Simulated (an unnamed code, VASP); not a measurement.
# SbAs: VASP beside the unnamed code, part 2 of 2

One calculation is typed for both programs; each brings its own data sets and cutoff. How far apart do they land? The cell is taken from a series of VASP runs on this material, whose earlier steps may have relaxed, scaled or displaced it; both programs get it as it stands.

VASP 6.6.1 and the unnamed code.

So far. Step 2 (VASP: band structure, LDA): The run ends at a pressure of -5.25 GPa.

## 6. VASP: band structure, LDA, spin-orbit coupling

Level of this step: LDA, spin-orbit coupling; plane waves and PAW (Sb, As) (VASP).

With cell and atoms fixed, the geometry can't cause a difference; cores, projectors, grids and the points listed under the comparison can.

INCAR

```
SYSTEM = SbAs
PREC = Accurate
ENCUT = 400
EDIFF = 1E-06
NELM = 100
ISMEAR = 0
SIGMA = 0.02
LREAL = .FALSE.
ALGO = Normal
GGA = CA
LNONCOLLINEAR = .TRUE.
MAGMOM = 0 0 0 0 0 0
NBANDS = 22
GGA_COMPAT = .FALSE.
LASPH = .TRUE.
LSORBIT = .TRUE.
LORBIT = 11
LWAVE = .FALSE.
LCHARG = .FALSE.
KPAR = 4
ISIF = 2
```

POSCAR

```
SbAs
1.0
    2.0127501600      1.1620618460      3.6123330000
   -2.0127501600      1.1620618460      3.6123330000
    0.0000000000     -2.3241236930      3.6123330000
Sb As
1 1
Direct
    0.5000000000      0.5000000000      0.5000000000
    0.0000000000      0.0000000000      0.0000000000
```

KPOINTS

```
Automatic mesh
0
Gamma
8 8 8
0 0 0
```

KPOINTS_OPT

```
Line mode
16
Line-mode
Reciprocal
  0.00000000   0.00000000   0.00000000 GAMMA
  0.50000000   0.00000000   0.00000000 L

  0.50000000   0.00000000   0.00000000 L
  0.50000000   0.23565754  -0.23565754 B1

  0.76434246   0.50000000   0.23565754 B
  0.50000000   0.50000000   0.50000000 Z

  0.50000000   0.50000000   0.50000000 Z
  0.00000000   0.00000000   0.00000000 GAMMA

  0.00000000   0.00000000   0.00000000 GAMMA
  0.36782877   0.00000000  -0.36782877 X

  0.63217123   0.36782877   0.00000000 Q
  0.50000000   0.50000000   0.00000000 F

  0.50000000   0.50000000   0.00000000 F
  0.63217123   0.63217123   0.23565754 P1

  0.63217123   0.63217123   0.23565754 P1
  0.50000000   0.50000000   0.50000000 Z

  0.50000000   0.00000000   0.00000000 L
  0.76434246   0.36782877   0.36782877 P
```

The projector-augmented-wave data sets are Sb and As (LDA family, release 64).

On the command line:

```sh
$ mpirun -np 4 vasp_ncl
```

Numbers of over 12 decimals in the logs are rounded to 6 here.

What it wrote:

```text
[... set-up lines as in an earlier step ...]
 entering main loop
       N       E                     dE             d eps       ncg     rms          rms(c)
DAV:   1     0.287636414341E+02    0.28764E+02   -0.30528E+03  2860   0.602E+02
DAV:   2    -0.796970093801E+01   -0.36733E+02   -0.35167E+02  3916   0.115E+02
DAV:   3    -0.102014067881E+02   -0.22317E+01   -0.21862E+01  3500   0.287E+01
DAV:   4    -0.102226001468E+02   -0.21193E-01   -0.21183E-01  3300   0.326E+00
[...]
DAV:  10    -0.101453597358E+02    0.18583E-04   -0.74495E-05  3084   0.436E-02    0.287E-02
DAV:  11    -0.101453597224E+02    0.13353E-07   -0.12218E-05  3052   0.227E-02    0.179E-03
DAV:  12    -0.101453597757E+02   -0.53336E-07   -0.60445E-07  2440   0.534E-03
   1 F= -.10145360E+02 E0= -.10145303E+02  d E =-.113385E-03  mag=     0.0000     0.0000     0.0000
 Start KPOINTS_OPT (optional k-point list driver)
k-point batch [1-65\144]
       N       E                     dE             ncg
DAV:   1     0.334016816527E+04   -0.83652E+04     2860
DAV:   2     0.972944783937E+03   -0.23672E+04     3920
DAV:   3     0.807951088746E+03   -0.16499E+03     3580
DAV:   4     0.806240862854E+03   -0.17102E+01     3276
DAV:   5     0.806226251886E+03   -0.14611E-01     3278
DAV:   6     0.806225970172E+03   -0.28171E-03     3322
DAV:   7     0.806225962358E+03   -0.78140E-05     3146
DAV:   8     0.806225962129E+03   -0.22877E-06     2332
[...]
k-point batch [131-144\144]
       N       E                     dE             ncg
DAV:   1     0.148725411966E+05   -0.33907E+04      616
DAV:   2     0.143905024870E+05   -0.48204E+03      912
DAV:   3     0.143633739779E+05   -0.27129E+02      754
DAV:   4     0.143631466342E+05   -0.22734E+00      694
DAV:   5     0.143631441347E+05   -0.24995E-02      730
DAV:   6     0.143631440838E+05   -0.50872E-04      706
DAV:   7     0.143631440825E+05   -0.12980E-05      678
DAV:   8     0.143631440825E+05   -0.33324E-07      476
```

OUTCAR, selected parts (step 6):

```text
  Total       -1.2166911     -1.2166911     -2.5848547      0.0000000      0.0000000      0.0000000
  in kB      -38.4532260    -38.4532260    -81.6937004      0.0000000      0.0000000      0.0000000
  external PRESSURE =     -52.8667175 kB  Pullay stress =       0.0000000 kB

 POSITION                                       TOTAL-FORCE (eV/Angst)
 -----------------------------------------------------------------------------------
      0.00000     -0.00000      5.41850         0.000000     -0.000000     -0.000000
      0.00000      0.00000      0.00000        -0.000000      0.000000      0.000000
 -----------------------------------------------------------------------------------
    total drift:                                0.000000      0.000000      0.000000

  FREE ENERGIE OF THE ION-ELECTRON SYSTEM (eV)
  ---------------------------------------------------
  free  energy   TOTEN  =       -10.1453597757 eV

  energy  without entropy=      -10.1452463903  energy(sigma->0) =      -10.14530308

 magnetization (x)
# of ion       s       p       d       tot
------------------------------------------
    1        0.000   0.000   0.000   0.000
    2       -0.000  -0.000   0.000  -0.000
--------------------------------------------------
tot          0.000  -0.000   0.000   0.000

 magnetization (y)
# of ion       s       p       d       tot
------------------------------------------
    1        0.000  -0.000   0.000   0.000
    2        0.000   0.000   0.000   0.000
--------------------------------------------------
tot          0.000  -0.000   0.000   0.000

 magnetization (z)
# of ion       s       p       d       tot
------------------------------------------
    1        0.000   0.000   0.000   0.000
    2        0.000   0.000   0.000   0.000
--------------------------------------------------
tot          0.000   0.000   0.000   0.000

[... 1 part as in an earlier step ...]

[... 2 further parts left out ...]
[key lines of the parts left out:]
E-fermi :   6.2963
```

The run ends at a pressure of -5.29 GPa.

## 7. The unnamed code: band structure, LDA, spin-orbit coupling

The same cell, functional (in two slightly different forms), mesh and smearing now go to the unnamed code, which takes its cutoff from its data sets.

The cell is taken from a series of VASP runs on this material, whose earlier steps may have relaxed, scaled or displaced it; both programs get it as it stands.

input.yaml

```yaml
crystal:
  lattice:
    - [2.01275016, 1.162061846, 3.612333]
    - [-2.01275016, 1.162061846, 3.612333]
    - [0.0, -2.324123693, 3.612333]
  atoms:
    - { symbol: Sb, position: [0.5, 0.5, 0.5] }
    - { symbol: As, position: [0.0, 0.0, 0.0] }
hamiltonian:
  xc: lda
  pseudopotentials: { kind: paw_fr }
magnetization:
  noncollinear: true
  spin_orbit: true
kpoints:
  mp_grid: { grid: [8, 8, 8] }
  band_path:
    path:
      - [0.0, 0.0, 0.0]
      - [0.13333, 0.0, 0.0]
      - [0.3, 0.0, 0.0]
      - [0.46667, 0.0, 0.0]
      - [0.5, 0.04713, -0.04713]
      - [0.5, 0.12568, -0.12568]
      - [0.5, 0.20424, -0.20424]
      - [0.7291, 0.5, 0.2709]
      - [0.64098, 0.5, 0.35902]
      - [0.55287, 0.5, 0.44713]
      - [0.46667, 0.46667, 0.46667]
      - [0.3, 0.3, 0.3]
      - [0.13333, 0.13333, 0.13333]
      - [0.0, 0.0, 0.0]
      - [0.12261, 0.0, -0.12261]
      - [0.2207, 0.0, -0.2207]
      - [0.34331, 0.0, -0.34331]
      - [0.60574, 0.39426, 0.0]
      - [0.56168, 0.43832, 0.0]
      - [0.51762, 0.48238, 0.0]
      - [0.51762, 0.51762, 0.03142]
      - [0.56168, 0.56168, 0.10997]
      - [0.60574, 0.60574, 0.18853]
      - [0.62336, 0.62336, 0.25328]
      - [0.5793, 0.5793, 0.34139]
      - [0.53525, 0.53525, 0.42951]
      - [0.5, 0.0, 0.0]
      - [0.58811, 0.12261, 0.12261]
      - [0.67623, 0.24522, 0.24522]
      - [0.76434, 0.36783, 0.36783]
    npoints: 1
scf:
  occupations: { method: gaussian, width: 0.02 }
  n_extra_bands: 14
output:
  forces: true
  stress: true
  eigenvalues: true
  write_density: true
  write_potential: true
  elf: true
  volumetric_format: npy
```

On the command line:

```sh
$ dft run input.yaml --threads 2 --pin off --max-ram 4608MiB --backend cpu --events-out ev --progress --plain --runs-dir out
```

What it wrote:

```text
[...]
non-collinear run that drives no moment, with spin-orbit: no starting moment large enough to seed its density (crystal.atoms[].spin), no starting occupations that ask for one, no magnetisation constraint and no magnetic field, so the semilocal B_xc is pinned to zero
Crystal: 2 atoms, lattice volume = 50.694 Å³
Basis set: ecut = 420 eV, 1003 PW (Γ)
[...]
k-point 1: bands = [... 26 lower, 8.6406, 8.6406, 8.9379, 8.9379, 12.3709, 12.3709, 12.9571, 12.9571, ... 10 higher]
  k-point 2: bands = [... 26 lower, 8.7461, 8.7461, 9.1445, 9.1445, 11.1298, 11.1298, 11.6208, 11.6208, ... 10 higher]
  k-point 64: bands = [... 26 lower, 9.6211, 9.6211, 9.8548, 9.8548, 10.5224, 10.5224, 10.5606, 10.5606, ... 10 higher]
[key lines of the parts left out:]
SCF converged after 8 iterations
Magnetization: |M| = 0.0000 μB,  M = (+0.0000, +0.0000, +0.0000) μB
Free energy (F): -11111.762516 eV
Fermi energy:    9.972467 eV
P = ⅓ Tr σ = -5.4127 GPa (-54.127 kbar)
```

Wall time 25 s (2 threads of Arm Neoverse V1, shared host); peak memory 0.64 GiB; 49 s of CPU time.

## 8. Side by side

What differs besides the data sets and the points named for the pairs above, as far as they apply: spin-orbit coupling enters by fully relativistic files in the unnamed code and inside the spheres in VASP; the data sets hold 30 valence electrons in the unnamed code (fully relativistic PAW (standard-fr) files) and 10 in VASP. Total energies have different zeros and are not compared.

The two programs side by side:

```csv
quantity,unnamed code,VASP,difference
pressure (GPa),-5.41,-5.29,-0.13
```

Levels from 3 eV below to 2 eV above the Fermi level differ by 8 meV r.m.s. and 16 meV at most; each VASP level is matched to the nearest of the unnamed code, which flatters the figure a little. The unnamed code's pressure holds a Pulay correction of 0.04 GPa; VASP's holds none.

## 9. Results

```
r.m.s. difference of levels near the Fermi level (band structure, LDA)                      : 8.0 meV
r.m.s. difference of levels near the Fermi level (band structure, LDA, spin-orbit coupling) : 8.3 meV
```

**Reading.** The r.m.s. difference of levels near the Fermi level is 8.3 meV (band structure, LDA, spin-orbit coupling), within the 80 meV picked in this series as the mark of a large difference. For band structure, LDA, no further run moves any of the tabulated differences by more than a quarter of its size. How closely two codes agree says nothing of how well the functional describes the real material.

[Lines on the potential files, build, host, timing and source positions are cut from VASP's logs without a mark.]

[Logs are printed without paths, hosts, clocks, repeated set-up lines and the standing remarks that a program may print on its own settings, such as how far it seeks lower states.]

[Hosts, paths, dates, database ids (printed as entryN), source tags and the programs' standing remarks are cut or masked in the printed files.]
